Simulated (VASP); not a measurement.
Write the native input for VASP 6.6.1 that does the following.

* Task: single point
* Functional: PBE
* Potentials or basis: VASP PAW PBE potentials, release 64 (Sb, As)
* Cutoff: 520 eV
* k mesh: 10 × 10 × 1
* Occupations: gaussian, width 0.1 eV
* Spin: no spin polarisation
* Dipole correction: yes
* Further INCAR settings: ALGO = Fast; EDIFF = 1e-06; NBANDS = 32

The structure of Sb5As4 lies in POSCAR:

```
Sb5As4
1.0
    4.1396649446      0.0000000000      0.0000000000
   -2.0698324723      3.5791284972      0.0000000000
    0.0000000000      0.0000000000     28.5172880780
Sb As
5 4
Direct
    0.3336095372      0.6672190744      0.2629983601
    0.0008286116      0.0016572232      0.3814991801
    0.6680476860      0.3360953720      0.5000000000
    0.3352667604      0.6705335208      0.6185008199
    0.0024858348      0.0049716695      0.7370016399
    0.6672190744      0.3344381488      0.3222487701
    0.3344381488      0.6688762976      0.4407495900
    0.0016572232      0.0033144464      0.5592504100
    0.6688762976      0.3377525951      0.6777512299
```

The cell isn't the ideal one: (1 0 1) slab cut from the bulk.

The input as run:

INCAR

```
SYSTEM = Sb5As4
PREC     = Accurate       ! precision mode
ENCUT    = 520            ! plane-wave cutoff, eV
EDIFF    = 1E-6           ! SCF threshold, eV
ISMEAR   = 0              ! smearing method
SIGMA    = 0.1            ! smearing width, eV
LREAL    = .False.        ! projectors in reciprocal space
LASPH    = .True.         ! aspherical terms in the spheres
NELM     = 100            ! most SCF steps
ALGO     = Fast           ! electronic algorithm
ISIF     = 2              ! what is computed and relaxed
LWAVE    = .False.        ! write WAVECAR
LCHARG   = .False.        ! write CHGCAR
LDIPOL   = .True.       
IDIPOL   = 3            
DIPOL    = 0.5 0.5 0.500
GGA      = PE             ! functional
NBANDS   = 32             ! bands
```

KPOINTS

```
Automatic mesh
0
Gamma
  10 10 1
  0 0 0
```

Potentials or basis: VASP PAW PBE potentials, release 64 (Sb, As).

Run with:

```bash
$ cat potpaw_PBE.64/Sb/POTCAR potpaw_PBE.64/As/POTCAR > POTCAR
$ mpirun -np 1 vasp_std > vasp.out
```

It gave:

```yaml
Largest_force: 0.936 eV/Å
Band_gap_on_the_k_mesh: none (metal or under the smearing width)
```

It took 9.9 min on 1 thread of Intel(R) Xeon(R) Platinum 8375C CPU @ 2.90GHz (Ice Lake), with other jobs on the host, peak memory 0.72 GiB.
